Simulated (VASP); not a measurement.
# InAg3 (P4/mmm) in VASP: single point with PBEsol

Aim: the single point of InAg3 with PBEsol.

Program: VASP 6.6.1. These are calculated values, not measurements. Logs are shortened: lines on timing, memory, paths and dates and some standing lists are left out, and cuts for length are marked.

## 1. The cell of the first run

Symmetry: P4/mmm, No. 123, tetragonal system. Conventional cell: a = 4.221 Å, b = 4.221 Å, c = 4.089 Å, α = 90.00°, β = 90.00°, γ = 90.00°. Within 3.9 Å of In (site symmetry 4/mmm) lie 12 Ag at 2.94 to 2.98 Å. Ag (site symmetry mmm) has 4 In at 2.94 Å and 8 Ag at 2.94 to 2.98 Å within 3.9 Å. Ag (site symmetry 4/mmm) has 8 Ag at 2.94 Å and 4 In at 2.98 Å within 3.9 Å.

## 2. Single point, PBEsol (biaxial strain in the a-b plane: +2.0 %)

Input file INCAR:

```
SYSTEM = InAg3
PREC = Accurate
ENCUT = 520
EDIFF = 1E-6
ISMEAR = 0
SIGMA = 0.1
LREAL = .False.
LASPH = .True.
NELM = 100
ALGO = Fast
ISIF = 2
LWAVE = .False.
LCHARG = .False.
GGA = PS
NBANDS = 31
```

Input file KPOINTS:

```
regular mesh
0
Gamma
  12 12 12
  0 0 0
```

Input file POSCAR:

```
InAg3
1.0
    4.2209295131      0.0000000000      0.0000000000
    0.0000000000      4.2209295131      0.0000000000
    0.0000000000      0.0000000000      4.0885081951
In Ag
1 3
Direct
    0.0000000000      0.0000000000      0.0000000000
    0.0000000000      0.5000000000      0.5000000000
    0.5000000000      0.0000000000      0.5000000000
    0.5000000000      0.5000000000      0.0000000000
```

Potentials or basis: VASP PAW PBE potentials, release 64 (In_d, Ag).

Started as:

```
cat potpaw_PBE.64/In_d/POTCAR potpaw_PBE.64/Ag/POTCAR > POTCAR
mpirun -np 1 vasp_std > vasp.out
```

OUTCAR:

```text
SYSTEM = InAg3
   PREC = Accurate
   ENCUT = 520
   EDIFF = 1E-6
   ISMEAR = 0
   LREAL = .False.
   LASPH = .True.
   NELM = 100
   ISIF = 2
   GGA = PS

 ion  position               nearest neighbor table
   1  0.000  0.000  0.000-   2 2.94   3 2.94   2 2.94   3 2.94   2 2.94   2 2.94   3 2.94   3 2.94
                             4 2.98   4 2.98   4 2.98   4 2.98
   2  0.000  0.500  0.500-   1 2.94   4 2.94   1 2.94   4 2.94   1 2.94   1 2.94   4 2.94   4 2.94
                             3 2.98   3 2.98   3 2.98   3 2.98
   3  0.500  0.000  0.500-   1 2.94   4 2.94   1 2.94   4 2.94   4 2.94   4 2.94   1 2.94   1 2.94
                             2 2.98   2 2.98   2 2.98   2 2.98
   4  0.500  0.500  0.000-   2 2.94   3 2.94   2 2.94   3 2.94   3 2.94   3 2.94   2 2.94   2 2.94
                             1 2.98   1 2.98   1 2.98   1 2.98

  LATTYP: Found a simple tetragonal cell.
 ALAT       =     4.2209295131
 C/A-ratio  =     0.9686274510

  Lattice vectors:

 A1 = (   4.2209295131,   0.0000000000,   0.0000000000)
 A2 = (   0.0000000000,   4.2209295131,   0.0000000000)
 A3 = (   0.0000000000,   0.0000000000,   4.0885081951)

Analysis of symmetry for initial positions (statically):
=====================================================================
 Subroutine PRICEL returns:
 Original cell was already a primitive cell.

 Routine SETGRP: Setting up the symmetry group for a
 simple tetragonal supercell.

 Subroutine GETGRP returns: Found 16 space group operations
 (whereof 16 operations were pure point group operations)
 out of a pool of 16 trial point group operations.

The static configuration has the point symmetry D_4h.

Analysis of symmetry for dynamics (positions and initial velocities):
=====================================================================
 Subroutine PRICEL returns:
 Original cell was already a primitive cell.

 Routine SETGRP: Setting up the symmetry group for a
 simple tetragonal supercell.

 Subroutine GETGRP returns: Found 16 space group operations
 (whereof 16 operations were pure point group operations)
 out of a pool of 16 trial point group operations.

The dynamic configuration has the point symmetry D_4h.

 Subroutine INISYM returns: Found 16 space group operations
 (whereof 16 operations are pure point group operations),
 and found     1 'primitive' translations

----------------------------------------------------------------------------------------

                                     Primitive cell

  volume of cell :      72.8419

  direct lattice vectors                    reciprocal lattice vectors
     4.220929513  0.000000000  0.000000000     0.236914641  0.000000000  0.000000000
     0.000000000  4.220929513  0.000000000     0.000000000  0.236914641  0.000000000
     0.000000000  0.000000000  4.088508195     0.000000000  0.000000000  0.244587990

  length of vectors
     4.220929513  4.220929513  4.088508195     0.236914641  0.236914641  0.244587990

  position of ions in fractional coordinates (direct lattice)
     0.000000000  0.000000000  0.000000000
     0.000000000  0.500000000  0.500000000
     0.500000000  0.000000000  0.500000000
     0.500000000  0.500000000  0.000000000

  ion indices of the primitive-cell ions
   primitive index   ion index
                 1           1
                 2           2
                 3           3
                 4           4

----------------------------------------------------------------------------------------

 KPOINTS: regular mesh

Automatic generation of k-mesh.
 Grid dimensions read from file:
 generate k-points for:   12   12   12

 Generating k-lattice:

  Cartesian coordinates                     Fractional coordinates (reciprocal lattice)
     0.019742887  0.000000000  0.000000000     0.083333333  0.000000000  0.000000000
     0.000000000  0.019742887  0.000000000     0.000000000  0.083333333  0.000000000
     0.000000000  0.000000000  0.020382332     0.000000000  0.000000000  0.083333333

  Length of vectors
     0.019742887  0.019742887  0.020382332

  Shift w.r.t. Gamma in fractional coordinates (k-lattice)
     0.000000000  0.000000000  0.000000000

 Subroutine IBZKPT returns following result:
 ===========================================

 Found    196 irreducible k-points:

 Following reciprocal coordinates:
            Coordinates               Weight
  0.000000  0.000000  0.000000      1.000000
  0.083333  0.000000  0.000000      4.000000
  0.166667  0.000000  0.000000      4.000000
  0.250000  0.000000  0.000000      4.000000
  0.333333  0.000000  0.000000      4.000000
  0.416667  0.000000  0.000000      4.000000
[... 16 lines left out ...]
  0.333333  0.333333  0.000000      4.000000
  0.416667  0.333333  0.000000      8.000000
 [... further k-points ...]
   k-points           NKPTS =    196   k-points in BZ     NKDIM =    196   number of bands    NBANDS=     31
   number of dos      NEDOS =    301   number of ions     NIONS =      4
   total plane-waves  NPLWV =  30720
   dimension x,y,z NGX =    32 NGY =   32 NGZ =   30
   dimension x,y,z NGXF=    64 NGYF=   64 NGZF=   60
   ions per type =               1   3
   NGX,Y,Z   is equivalent  to a cutoff of  12.60, 12.60, 12.20 a.u.
   NGXF,Y,Z  is equivalent  to a cutoff of  25.21, 25.21, 24.40 a.u.
 SYSTEM =  InAg3
   PREC   = accura    normal or accurate (medium, high low for compatibility)
   ISTART =      0    job   : 0-new  1-cont  2-samecut
   ICHARG =      2    charge: 1-file 2-atom 10-const
   ISPIN  =      1    spin polarized calculation?
   LNONCOLLINEAR =      F non collinear calculations
   LSORBIT =      F    spin-orbit coupling
   LASPH  =      T    aspherical Exc in radial PAW
   ENCUT  =  520.0 eV  38.22 Ry    6.18 a.u.   7.85  7.85  7.60*2*pi/ulx,y,z
   NELM   =    100;   NELMIN=  2; NELMDL= -5     # of ELM steps
   EDIFF  = 0.1E-05   stopping-criterion for ELM
   LREAL  =      F    real-space projection
   EDIFFG = 0.1E-04   stopping-criterion for IOM
   NSW    =      0    number of steps for IOM
   IBRION =     -1    ionic relax: 0-MD 1-quasi-New 2-CG
   NFREE  =      0    steps in history (QN), initial steepest desc. (CG)
   ISIF   =      2    stress and relaxation
   ISYM   =      2    0-nonsym 1-usesym 2-fastsym
   POTIM  = 0.5000    time-step for ionic-motion
   TEBEG  =    0.0;   TEEND  =   0.0 temperature during run
   PSTRESS=    0.0 pullay stress
   NELECT =      46.0000    total number of electrons
   NUPDOWN=      -1.0000    fix difference up-down
   EMIN   =  10.00;   EMAX   =-10.00  energy-range for DOS
   EFERMI =   0.00;   METHOD = LEGACY
   ISMEAR =     0;   SIGMA  =   0.10  broadening in eV -4-tet -1-fermi 0-gaus
   EFERMI_NEDOS =   21; number of points for ismear=-14 and -15
   IALGO  =     68    algorithm
   IMIX   =      4    mixing-type and parameters
     AMIX     =   0.40;   BMIX     =  1.00
     AMIX_MAG =   1.60;   BMIX_MAG =  1.00
  volume/ion in A,a.u.               =      18.21       122.89
  Fermi-wavevector in a.u.,A,eV,Ry     =   1.404539  2.654194 26.840612  1.972729
  Thomas-Fermi vector in A             =   2.527090
   LORBIT       =      0    0 simple, 1 ext, 2 COOP (PROOUT), +10 PAW based schemes
   GGA     = PS    functional components
   LHFCALC =     F    Hartree Fock is set to
   AEXX    =    0.0000 exact exchange contribution
   IVDW    =     0    specifies the selected vdW correction
   LEPSILON=     F    determine dielectric tensor
   LRPA    =     F    only Hartree local field effects (RPA)
 non-spin polarized calculation
 RMM-DIIS sequential band-by-band and
 Gauss-broadening in eV      SIGMA  =   0.10
  energy-cutoff  :      520.00
  volume of cell :       72.84
 maximum number of plane-waves:      2000
 NGX is ok and might be reduce to    32
   NGX = 15   NGY = 15   NGZ = 15

 number of electron      46.0000006 magnetization

 Free energy of the ion-electron system (eV)
  ---------------------------------------------------
  ext. energy  EPLUGINS =         0.00000000
  ---------------------------------------------------
  free energy    TOTEN  =       -13.12827213 eV

  energy without entropy =      -13.12127544  energy(sigma->0) =      -13.12477378

 E-fermi :   8.8249     XC(G=0): -12.1038

 val. band max:        8.8123980418   @ k =   0.3333   0.3333   0.2500
 cond. band min:       8.8308156837   @ k =   0.3333   0.1667   0.0833
 fundamental gap:      0.0184176419
 Fermi energy:         8.8249348717

 k-point     1 :       0.0000    0.0000    0.0000
  band No.  band energies     occupation
      1      -5.8452      2.00000
      2      -5.8366      2.00000
      3      -5.8110      2.00000
      4      -5.8110      2.00000
      5      -5.7963      2.00000
      6      -0.4356      2.00000
[... 23 lines left out ...]
     30      17.0518      0.00000
     31      18.0113      0.00000

 k-point     2 :       0.0833    0.0000    0.0000
  band No.  band energies     occupation
      1      -5.8431      2.00000
      2      -5.8325      2.00000
      3      -5.8106      2.00000
      4      -5.8096      2.00000
      5      -5.7953      2.00000
      6      -0.3719      2.00000
[... 23 lines left out ...]
     30      16.9736      0.00000
     31      17.7426      0.00000

 k-point     3 :       0.1667    0.0000    0.0000
  band No.  band energies     occupation
      1      -5.8383      2.00000
      2      -5.8201      2.00000
      3      -5.8095      2.00000
      4      -5.8057      2.00000
      5      -5.7927      2.00000
      6      -0.1831      2.00000
[... 23 lines left out ...]
     30      16.5488      0.00000
     31      17.1293      0.00000

 k-point     4 :       0.2500    0.0000    0.0000
  band No.  band energies     occupation
      1      -5.8324      2.00000
      2      -5.8080      2.00000
      3      -5.8026      2.00000
      4      -5.8003      2.00000
      5      -5.7890      2.00000
      6       0.1232      2.00000
[... 635 lines left out ...]
     30      18.2185      0.00000
     31      18.5043      0.00000

 k-point    23 :       0.3333    0.3333    0.0000
  band No.  band energies     occupation
      1      -5.8097      2.00000
      2      -5.7985      2.00000
      3      -5.7939      2.00000
      4      -5.7923      2.00000
      5      -5.7500      2.00000
      6       1.2885      2.00000
[... 23 lines left out ...]
     30      16.5142      0.00000
     31      18.5723      0.00000

 k-point    24 :       0.4167    0.3333    0.0000
  band No.  band energies     occupation
      1      -5.8107      2.00000
      2      -5.7986      2.00000
      3      -5.7927      2.00000
      4      -5.7897      2.00000
      5      -5.7395      2.00000
      6       1.5814      2.00000
[... 23 lines left out ...]
     30      16.9834      0.00000
     31      18.6511      0.00000

 [... further k-points ...]

------------------------ aborting loop because EDIFF is reached ----------------------------------------

  FORCE on cell =-STRESS in cart. coord.  units (eV):
  Direction    XX          YY          ZZ          XY          YZ          ZX
  --------------------------------------------------------------------------------------
  -------------------------------------------------------------------------------------
  Total       -1.2242047     -1.2242047     -1.0497493      0.0000000      0.0000000     -0.0000000
  in kB      -26.9267270    -26.9267270    -23.0895299      0.0000000      0.0000000     -0.0000000
  external PRESSURE =     -25.6476613 kB  Pullay stress =       0.0000000 kB

 VOLUME and BASIS-vectors are now :
 -----------------------------------------------------------------------------
  energy-cutoff  :      520.00
  volume of cell :       72.84
      direct lattice vectors                 reciprocal lattice vectors
     4.220929513  0.000000000  0.000000000     0.236914641  0.000000000  0.000000000
     0.000000000  4.220929513  0.000000000     0.000000000  0.236914641  0.000000000
     0.000000000  0.000000000  4.088508195     0.000000000  0.000000000  0.244587990

 POSITION                                       TOTAL-FORCE (eV/Angst)
 -----------------------------------------------------------------------------------
      0.00000      0.00000      0.00000         0.000000      0.000000      0.000000
      0.00000      2.11046      2.04425         0.000000      0.000000      0.000000
      2.11046      0.00000      2.04425         0.000000      0.000000      0.000000
      2.11046      2.11046      0.00000         0.000000      0.000000      0.000000
 -----------------------------------------------------------------------------------
    total drift:                               -0.000000     -0.000000     -0.000000

  FREE ENERGIE OF THE ION-ELECTRON SYSTEM (eV)
  ---------------------------------------------------
  free  energy   TOTEN  =       -13.1282721252 eV

  energy  without entropy=      -13.1212754364  energy(sigma->0) =      -13.12477378
```

Run time: 2.5 min. Hardware: 1 thread of Intel Xeon 6975P-C (Granite Rapids), shared host; peak memory 0.47 GiB.

What came out:

| Property | Result |
| --- | --- |
| Free energy | -13.1283 eV |
| Pressure | -2.6 GPa |
| Band gap on the k mesh | zero (bands 23 and 24 overlap by 5.02 eV) |

Caveat: the cell differs from its parent crystal (biaxial strain in the a-b plane: +2.0 %); the PAW data sets were made with another functional, which shifts forces and pressure a little; spin-orbit coupling is left out, which moves the levels of the heavy elements.
